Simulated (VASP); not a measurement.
## YCo5: input slips in a magnetic run and what they do

Some runs on the magnet YCo5 get a fault in the input on purpose. Which of them show, and how? The starting structure is a measured crystal structure from the Crystallography Open Database. The reference starts from ferromagnetic moments.

Method: Kohn-Sham DFT with plane waves and PAW; PBEsol, in VASP 6.6.1.

## Step 1: The structure

It takes space group P6/mmm (No. 191, hexagonal). The conventional cell has a = 4.942 Å, b = 4.942 Å, c = 3.976 Å, α = 90.00°, β = 90.00°, γ = 120.00°. Nearest to Y lie 18 Co at 2.85 to 3.17 Å. Co has 8 Co at 2.45 to 2.47 Å and 4 Y at 3.17 Å nearest. Nearest to Co lie 9 Co at 2.45 to 2.85 Å and 3 Y at 2.85 Å. Farther neighbours are not listed.

As a file:

```
Y Co
1.0
     4.94200    0.00000    0.00000
    -2.47100    4.27990    0.00000
     0.00000    0.00000    3.97600
Y Co
1 5
Direct
  0.00000 0.00000 0.00000
  0.00000 0.50000 0.50000
  0.50000 0.50000 0.50000
  0.50000 0.00000 0.50000
  0.66667 0.33333 0.00000
  0.33333 0.66667 0.00000
```

## Step 2: Reference run

The input, INCAR:

```
SYSTEM = YCo5
PREC = Accurate
ENCUT = 400
EDIFF = 1E-07
NELM = 200
ISMEAR = 1
SIGMA = 0.15
LREAL = .FALSE.
ALGO = Normal
GGA = PS
NBANDS = 44
ISPIN = 2
MAGMOM = 0 2.4 2.4 2.4 2.4 2.4
LASPH = .TRUE.
LMAXMIX = 4
LORBIT = 11
LWAVE = .FALSE.
LCHARG = .FALSE.
KPAR = 8
```

The input, POSCAR:

```
YCo5
1.0
    4.9420000000      0.0000000000      0.0000000000
   -2.4710000000      4.2798975455      0.0000000000
    0.0000000000      0.0000000000      3.9760000000
Y Co
1 5
Direct
    0.0000000000      0.0000000000      0.0000000000
    0.0000000000      0.5000000000      0.5000000000
    0.5000000000      0.5000000000      0.5000000000
    0.5000000000      0.0000000000      0.5000000000
    0.6666666667      0.3333333333      0.0000000000
    0.3333333333      0.6666666667      0.0000000000
```

The input, KPOINTS:

```
Automatic mesh
0
Gamma
8 8 8
0 0 0
```

Potentials, in the order of the species: Y_sv and Co (PBE family, release 64).

The run is started by

```console
$ mpirun -np 8 vasp_std
```

The log of the run:

```text
[banner, memory and clock lines left out]
running    8 mpi-ranks, on    1 nodes
 distrk:  each k-point on    1 cores,    8 groups
 distr:  one band on    1 cores,    1 groups

 POSCAR found type information on POSCAR Y Co
 POSCAR found :  2 types and       6 ions
|                                                                             |
|           W    W    AA    RRRRR   N    N  II  N    N   GGGG   !!!           |
|           W    W   A  A   R    R  NN   N  II  NN   N  G    G  !!!           |
|           W    W  A    A  R    R  N N  N  II  N N  N  G       !!!           |
|           W WW W  AAAAAA  RRRRR   N  N N  II  N  N N  G  GGG   !            |
|           WW  WW  A    A  R   R   N   NN  II  N   NN  G    G                |
|           W    W  A    A  R    R  N    N  II  N    N   GGGG   !!!           |
|                                                                             |
|     For optimal performance we recommend to set                             |
|       NCORE = 2 up to number-of-cores-per-socket                            |
|     NCORE specifies how many cores store one orbital (NPAR=cpu/NCORE).      |
|     This setting can greatly improve the performance of VASP for DFT.       |
|     The default, NCORE=1 might be grossly inefficient on modern             |
|     multi-core architectures or massively parallel machines. Do your        |
|     Unfortunately you need to use the default for GW and RPA                |
|     calculations (for HF NCORE is supported but not extensively tested      |
|     yet).                                                                   |
|                                                                             |

|                                                                             |
|               ----> ADVICE to this user running VASP <----                  |
|                                                                             |
|     You enforced a specific xc type in the INCAR file but a different       |
|     [... a line on the potential file left out ...]
|     I HOPE YOU KNOW WHAT YOU ARE DOING!                                     |
|                                                                             |

 LDA part: xc-table for (Slater+PW92), standard interpolation
 POSCAR, INCAR and KPOINTS ok, starting setup
 FFT: planning ... GRIDC
 FFT: planning ... GRID_SOFT
 FFT: planning ... GRID
 WAVECAR not read
 entering main loop
       N       E                     dE             d eps       ncg     rms          rms(c)
DAV:   1     0.379472281868E+03    0.37947E+03   -0.20608E+04  8800   0.132E+03
DAV:   2    -0.221100745103E+02   -0.40158E+03   -0.37727E+03  8816   0.324E+02
DAV:   3    -0.516087955622E+02   -0.29499E+02   -0.26692E+02 10012   0.106E+02
DAV:   4    -0.529041906560E+02   -0.12954E+01   -0.12824E+01 13296   0.187E+01
DAV:   5    -0.529261856003E+02   -0.21995E-01   -0.21972E-01 11204   0.235E+00    0.539E+01
DAV:   6    -0.560425456892E+02   -0.31164E+01   -0.74432E+01 10124   0.104E+02    0.333E+01
DAV:   7    -0.574363961066E+02   -0.13939E+01   -0.51028E+01 10196   0.130E+02    0.442E+01
DAV:   8    -0.461943424229E+02    0.11242E+02   -0.19245E+01 11284   0.693E+01    0.187E+01
DAV:   9    -0.460074226117E+02    0.18692E+00   -0.34057E+00 11684   0.218E+01    0.156E+01
DAV:  10    -0.458815530932E+02    0.12587E+00   -0.85289E-01 10752   0.126E+01    0.889E+00
DAV:  11    -0.459041170080E+02   -0.22564E-01   -0.35876E-01 10736   0.638E+00    0.346E+00
DAV:  12    -0.458849151502E+02    0.19202E-01   -0.56869E-02 12732   0.282E+00    0.823E-01
DAV:  13    -0.458863166275E+02   -0.14015E-02   -0.21421E-02 11832   0.132E+00    0.610E-01
DAV:  14    -0.458863434596E+02   -0.26832E-04   -0.23756E-03 11296   0.796E-01    0.281E-01
DAV:  15    -0.458862852197E+02    0.58240E-04   -0.73154E-04 12212   0.261E-01    0.185E-01
DAV:  16    -0.458862305403E+02    0.54679E-04   -0.30417E-04 10256   0.336E-01    0.123E-01
DAV:  17    -0.458862664562E+02   -0.35916E-04   -0.58998E-05 11964   0.157E-01    0.765E-02
DAV:  18    -0.458862474574E+02    0.18999E-04   -0.36151E-05 12520   0.102E-01    0.227E-02
DAV:  19    -0.458862489743E+02   -0.15169E-05   -0.71083E-06 12120   0.363E-02    0.981E-03
DAV:  20    -0.458862489324E+02    0.41942E-07   -0.61220E-07 10788   0.765E-03
   1 F= -.45886249E+02 E0= -.45883164E+02  d E =-.925349E-02  mag=     7.1364
```

It took 28 s on 8 MPI ranks of Intel Xeon 6975P-C (Granite Rapids), shared host; peak memory 2.8 GiB; 3.6 min of CPU time.

Lines that name or quote the potential files are left out of all logs, and their timing lines are given in words.

OUTCAR, selected parts (step 2):

```text
ion  position               nearest neighbor table
   1  0.000  0.000  0.000-   5 2.85   6 2.85   6 2.85   5 2.85   5 2.85   6 2.85   2 3.17   3 3.17
                             2 3.17   2 3.17   2 3.17   3 3.17   3 3.17   3 3.17   4 3.17   4 3.17
   2  0.000  0.500  0.500-   5 2.45   6 2.45   5 2.45   6 2.45   4 2.47   4 2.47   3 2.47   3 2.47
                             1 3.17   1 3.17   1 3.17   1 3.17
   3  0.500  0.500  0.500-   5 2.45   6 2.45   5 2.45   6 2.45   4 2.47   4 2.47   2 2.47   2 2.47
                             1 3.17   1 3.17   1 3.17   1 3.17
   4  0.500  0.000  0.500-   5 2.45   6 2.45   5 2.45   6 2.45   2 2.47   3 2.47   3 2.47   2 2.47
                             1 3.17   1 3.17   1 3.17   1 3.17
   5  0.667  0.333  0.000-   4 2.45   4 2.45   2 2.45   2 2.45   3 2.45   3 2.45   6 2.85   1 2.85
                             6 2.85   1 2.85   1 2.85   6 2.85
   6  0.333  0.667  0.000-   4 2.45   4 2.45   2 2.45   2 2.45   3 2.45   3 2.45   5 2.85   1 2.85
                             5 2.85   1 2.85   1 2.85   5 2.85

  LATTYP: Found a hexagonal cell.
 ALAT       =     4.9420000000
 C/A-ratio  =     0.8045325779

 Subroutine GETGRP returns: Found 24 space group operations
 (whereof 24 operations were pure point group operations)

The static configuration has the point symmetry D_6h.

 Found     50 irreducible k-points:

   k-points           NKPTS =     50   k-points in BZ     NKDIM =     50   number of bands    NBANDS=     44

   dimension x,y,z NGX =    32 NGY =   32 NGZ =   28
   dimension x,y,z NGXF=    64 NGYF=   64 NGZF=   56

   ENCUT  =  400.0 eV  29.40 Ry    5.42 a.u.   8.06  8.06  6.48*2*pi/ulx,y,z

   NELECT =      56.0000    total number of electrons

 k-points in reciprocal lattice and weights: Automatic mesh
   0.00000000  0.00000000  0.00000000       0.002
   0.12500000 -0.00000000  0.00000000       0.012
   0.25000000 -0.00000000  0.00000000       0.012
   0.37500000 -0.00000000  0.00000000       0.012
   0.50000000 -0.00000000  0.00000000       0.006
   0.12500000  0.12500000  0.00000000       0.012
   0.25000000  0.12500000  0.00000000       0.023
   0.37500000  0.12500000  0.00000000       0.023
   0.25000000  0.25000000  0.00000000       0.012
[...]
0.25000000  0.25000000  0.50000000       0.012
   0.37500000  0.25000000  0.50000000       0.012

 average (electrostatic) potential at core
       1 -32.1354       2 -80.7256       3 -80.7256       4 -80.7256       5 -80.7122
       6 -80.7122

 E-fermi :   7.5622

 spin component 1
 k-point     1 :       0.0000    0.0000    0.0000
  band No.  band energies     occupation
    ...
     26       6.2463      1.00000
     27       6.2463      1.00000
     28       7.0916      1.00004
     29       7.0945      1.00005
     30       7.0945      1.00005
     31       8.5374     -0.00000
     32       8.7476     -0.00000
     33       8.7476     -0.00000
     34       8.9888     -0.00000
     35       9.6145     -0.00000
    ...

 k-point     2 :       0.1250   -0.0000    0.0000
  band No.  band energies     occupation
    ...
     26       6.2253      1.00000
     27       6.2333      1.00000
     28       6.8723      1.00000
     29       6.9387      1.00000
     30       7.0948      1.00005
     31       7.5752      0.42680
     32       8.6991     -0.00000
     33       9.0230     -0.00000
     34       9.1049     -0.00000
     35       9.9063     -0.00000
    ...

 k-point     3 :       0.2500   -0.0000    0.0000
  band No.  band energies     occupation
    ...
     27       6.1886      1.00000
     28       6.4180      1.00000
     29       6.5598      1.00000
     30       6.7946      1.00000
     31       7.0957      1.00005
     32       8.3102     -0.00000
     33       8.6902     -0.00000
     34       9.3155     -0.00000
     35      10.2927     -0.00000
     36      10.4233     -0.00000
    ...

 k-point     4 :       0.3750   -0.0000    0.0000
  band No.  band energies     occupation
    ...
     27       6.1233      1.00000
     28       6.1299      1.00000
     29       6.1919      1.00000
     30       6.3569      1.00000
     31       7.0968      1.00005
     32       7.8452     -0.01132
     33       8.7668     -0.00000
     34       9.4863     -0.00000
     35      10.2195     -0.00000
     36      10.5237     -0.00000
    ...

 k-point     5 :       0.5000   -0.0000    0.0000
  band No.  band energies     occupation
    ...
     27       6.0799      1.00000
     28       6.1041      1.00000
     29       6.1179      1.00000
     30       6.2232      1.00000
     31       7.0972      1.00005
     32       7.6924     -0.00558
     33       8.8184     -0.00000
     34       9.5533     -0.00000
     35      10.1571     -0.00000
     36      10.5298     -0.00000
    ...

 k-point     6 :       0.1250    0.1250    0.0000
  band No.  band energies     occupation
    ...
     27       6.2074      1.00000
     28       6.5452      1.00000
     29       6.6352      1.00000
     30       7.0890      1.00004
     31       7.0953      1.00005
     32       8.0777     -0.00001
     33       9.0854     -0.00000
     34       9.2679     -0.00000
     35      10.1241     -0.00000
     36      10.4694     -0.00000
    ...

  Total       -5.0882521     -5.0882521     -5.7762461     -0.0000000      0.0000000      0.0000000
  in kB      -96.9385939    -96.9385939   -110.0458782     -0.0000000      0.0000000      0.0000000
  external PRESSURE =    -101.3076887 kB  Pullay stress =       0.0000000 kB

  energy-cutoff  :      400.00
  volume of cell :       84.10
      direct lattice vectors                 reciprocal lattice vectors
     4.942000000  0.000000000  0.000000000     0.202347228  0.116825226  0.000000000
    -2.471000000  4.279897545  0.000000000     0.000000000  0.233650453  0.000000000
     0.000000000  0.000000000  3.976000000     0.000000000  0.000000000  0.251509054

 POSITION                                       TOTAL-FORCE (eV/Angst)
 -----------------------------------------------------------------------------------
      0.00000      0.00000      0.00000         0.000000     -0.000000      0.000000
     -1.23550      2.13995      1.98800         0.000000     -0.000000      0.000000
      1.23550      2.13995      1.98800         0.000000     -0.000000      0.000000
      2.47100      0.00000      1.98800         0.000000     -0.000000      0.000000
      2.47100      1.42663      0.00000        -0.000000      0.000000      0.000000
     -0.00000      2.85327      0.00000         0.000000     -0.000000     -0.000000
 -----------------------------------------------------------------------------------
    total drift:                               -0.000000      0.000000     -0.000000

  FREE ENERGIE OF THE ION-ELECTRON SYSTEM (eV)
  ---------------------------------------------------
  free  energy   TOTEN  =       -45.8862489324 eV

  energy  without entropy=      -45.8769954472  energy(sigma->0) =      -45.88316444

 total charge
# of ion       s       p       d       f       tot
--------------------------------------------------
    1        2.226   6.406   1.019   0.048   9.699
    2        0.507   0.469   7.224   0.000   8.199
    3        0.507   0.469   7.224   0.000   8.199
    4        0.507   0.469   7.224   0.000   8.199
    5        0.504   0.454   7.254   0.000   8.212
    6        0.504   0.454   7.254   0.000   8.212
--------------------------------------------------
tot          4.754   8.722  37.199   0.048  50.722

 magnetization (x)
# of ion       s       p       d       f       tot
--------------------------------------------------
    1       -0.015  -0.079  -0.216  -0.002  -0.312
    2       -0.005  -0.034   1.582   0.000   1.543
    3       -0.005  -0.034   1.582   0.000   1.543
    4       -0.005  -0.034   1.582   0.000   1.543
    5        0.003  -0.039   1.548   0.000   1.512
    6        0.003  -0.039   1.548   0.000   1.512
--------------------------------------------------
tot         -0.024  -0.258   7.626  -0.002   7.341

[... 6 further parts left out ...]
```

The PAW data sets were made with PBE, which is usual practice but a small mismatch for other functionals. At this level the cell is under a tension of 10.1 GPa, so at these settings it is away from equilibrium.

Reference: the moments inside the Co spheres have a mean size of 1.53 μB, and the cell carries 7.14 μB, with no gap.

## Step 3: Run with spin polarisation switched off

A slip made on purpose: spin polarisation switched off. Against step 2 the input has no ISPIN and no MAGMOM (also changed: NELM, NBANDS and LMAXMIX).

The input, INCAR:

```
SYSTEM = YCo5
PREC = Accurate
ENCUT = 400
EDIFF = 1E-07
NELM = 60
ISMEAR = 1
SIGMA = 0.15
LREAL = .FALSE.
ALGO = Normal
GGA = PS
NBANDS = 34
LASPH = .TRUE.
LORBIT = 11
LWAVE = .FALSE.
LCHARG = .FALSE.
KPAR = 8
```

POSCAR is that of step 2.

KPOINTS is that of step 2.

The run is started by

```console
$ mpirun -np 8 vasp_std
```

The log of the run:

```text
[banner, memory and clock lines left out]
running    8 mpi-ranks, on    1 nodes
[...]
[... a notice as in an earlier step ...]

 [... a notice as in an earlier step ...]

 LDA part: xc-table for (Slater+PW92), standard interpolation
 POSCAR, INCAR and KPOINTS ok, starting setup
[...]
entering main loop
       N       E                     dE             d eps       ncg     rms          rms(c)
DAV:   1     0.384967500903E+03    0.38497E+03   -0.21441E+04  3400   0.168E+03
DAV:   2    -0.174796075183E+02   -0.40245E+03   -0.39413E+03  3400   0.408E+02
DAV:   3    -0.496419091822E+02   -0.32162E+02   -0.30156E+02  3816   0.133E+02
DAV:   4    -0.530809699089E+02   -0.34391E+01   -0.33298E+01  5936   0.348E+01
[...]
DAV:  18    -0.451077039481E+02    0.20058E-05   -0.18351E-05  4520   0.386E-02    0.111E-02
DAV:  19    -0.451077038085E+02    0.13954E-06   -0.20145E-06  5040   0.130E-02    0.529E-03
DAV:  20    -0.451077037150E+02    0.93505E-07   -0.78487E-07  2992   0.959E-03
   1 F= -.45107704E+02 E0= -.45106102E+02  d E =-.480590E-02
```

Run time: 13 s. Hardware: 8 MPI ranks; peak memory 1.9 GiB.

From OUTCAR (step 3):

```text
  Total       -8.1813431     -8.1813431    -10.2038081      0.0000000     -0.0000000      0.0000000
  in kB     -155.8664699   -155.8664699   -194.3973648      0.0000000     -0.0000000      0.0000000
  external PRESSURE =    -168.7101016 kB  Pullay stress =       0.0000000 kB

 POSITION                                       TOTAL-FORCE (eV/Angst)
 -----------------------------------------------------------------------------------
      0.00000      0.00000      0.00000        -0.000000      0.000000      0.000000
     -1.23550      2.13995      1.98800        -0.000000      0.000000      0.000000
      1.23550      2.13995      1.98800        -0.000000      0.000000      0.000000
      2.47100      0.00000      1.98800        -0.000000      0.000000      0.000000
      2.47100      1.42663      0.00000         0.000000      0.000000      0.000000
     -0.00000      2.85327      0.00000        -0.000000      0.000000     -0.000000
 -----------------------------------------------------------------------------------
    total drift:                               -0.000000      0.000000     -0.000000

  FREE ENERGIE OF THE ION-ELECTRON SYSTEM (eV)
  ---------------------------------------------------
  free  energy   TOTEN  =       -45.1077037150 eV

  energy  without entropy=      -45.1028978126  energy(sigma->0) =      -45.10610175

[... 1 part as in an earlier step ...]

[... 2 further parts left out ...]
[key lines of the parts left out:]
E-fermi :   7.1941
```

Without spin polarisation there are no moments by construction; the energy lies +129.5 meV an atom from the reference.

## Step 4: Run with a total moment fixed by a leftover tag

A slip made on purpose: a total moment fixed by a leftover tag. Against step 2 the input has NUPDOWN = 0 (also changed: NELM).

INCAR: that of step 3 with these lines changed.

```diff
@@ -10,4 +10,7 @@
 GGA = PS
-NBANDS = 34
+NBANDS = 44
+ISPIN = 2
+MAGMOM = 0 2.4 2.4 2.4 2.4 2.4
 LASPH = .TRUE.
+LMAXMIX = 4
 LORBIT = 11
@@ -16 +19,2 @@
 KPAR = 8
+NUPDOWN = 0
```

POSCAR is that of step 3.

KPOINTS is that of step 3.

The run is started by

```console
$ mpirun -np 8 vasp_std
```

The log of the run:

```text
[... set-up lines as in an earlier step ...]
 entering main loop
       N       E                     dE             d eps       ncg     rms          rms(c)
DAV:   1     0.381346877056E+03    0.38135E+03   -0.20608E+04  8800   0.132E+03
DAV:   2    -0.182698289727E+02   -0.39962E+03   -0.37732E+03  8816   0.322E+02
DAV:   3    -0.468772161814E+02   -0.28607E+02   -0.26203E+02 10012   0.104E+02
DAV:   4    -0.481619551470E+02   -0.12847E+01   -0.12717E+01 13296   0.187E+01
[...]
DAV:  19    -0.451077051113E+02    0.36760E-06   -0.16051E-06 12328   0.107E-02    0.148E-02
DAV:  20    -0.451077045347E+02    0.57660E-06   -0.17926E-06  8008   0.123E-02    0.423E-03
DAV:  21    -0.451077045885E+02   -0.53853E-07   -0.45833E-07  7208   0.464E-03
   1 F= -.45107705E+02 E0= -.45106101E+02  d E =-.481121E-02  mag=    -0.0000
```

Wall time 30 s (8 MPI ranks); peak memory 2.8 GiB; 3.8 min of CPU time.

Parts of OUTCAR (step 4):

```text
  Total       -8.1823978     -8.1823978    -10.2054039      0.0000000      0.0000000      0.0000000
  in kB     -155.8865634   -155.8865634   -194.4277671      0.0000000      0.0000000      0.0000000
  external PRESSURE =    -168.7336313 kB  Pullay stress =       0.0000000 kB

 POSITION                                       TOTAL-FORCE (eV/Angst)
 -----------------------------------------------------------------------------------
      0.00000      0.00000      0.00000         0.000000      0.000000     -0.000000
     -1.23550      2.13995      1.98800         0.000000      0.000000     -0.000000
      1.23550      2.13995      1.98800        -0.000000      0.000000     -0.000000
      2.47100      0.00000      1.98800         0.000000      0.000000     -0.000000
      2.47100      1.42663      0.00000         0.000000      0.000000     -0.000000
     -0.00000      2.85327      0.00000        -0.000000      0.000000      0.000000
 -----------------------------------------------------------------------------------
    total drift:                               -0.000000      0.000000     -0.000000

  FREE ENERGIE OF THE ION-ELECTRON SYSTEM (eV)
  ---------------------------------------------------
  free  energy   TOTEN  =       -45.1077045885 eV

  energy  without entropy=      -45.1028933806  energy(sigma->0) =      -45.10610085

 magnetization (x)
# of ion       s       p       d       f       tot
--------------------------------------------------
    1        0.000  -0.000  -0.000  -0.000  -0.000
    2        0.000   0.000   0.003   0.000   0.003
    3        0.000   0.000   0.003   0.000   0.003
    4        0.000   0.000   0.003   0.000   0.003
    5       -0.000  -0.000  -0.005   0.000  -0.005
    6       -0.000  -0.000  -0.005   0.000  -0.005
--------------------------------------------------
tot         -0.000  -0.000   0.000  -0.000   0.000

[... 2 parts as in an earlier step ...]

[... 1 further part left out ...]
[key lines of the parts left out:]
E-fermi :   7.1937
```

A total moment fixed by a leftover tag: the moments inside the Co spheres have a mean size of 0.00 μB, and the cell carries 0.00 μB.

[end of part 1 of 2]

[Lines on the potential files, build, host, timing and source positions are cut from VASP's logs without a mark.]

[Logs are printed without paths, hosts, clocks, repeated set-up lines and the standing remarks that a program may print on its own settings, such as how far it seeks lower states.]

[Hosts, paths, dates, database ids (printed as entryN), source tags and the programs' standing remarks are cut or masked in the printed files.]
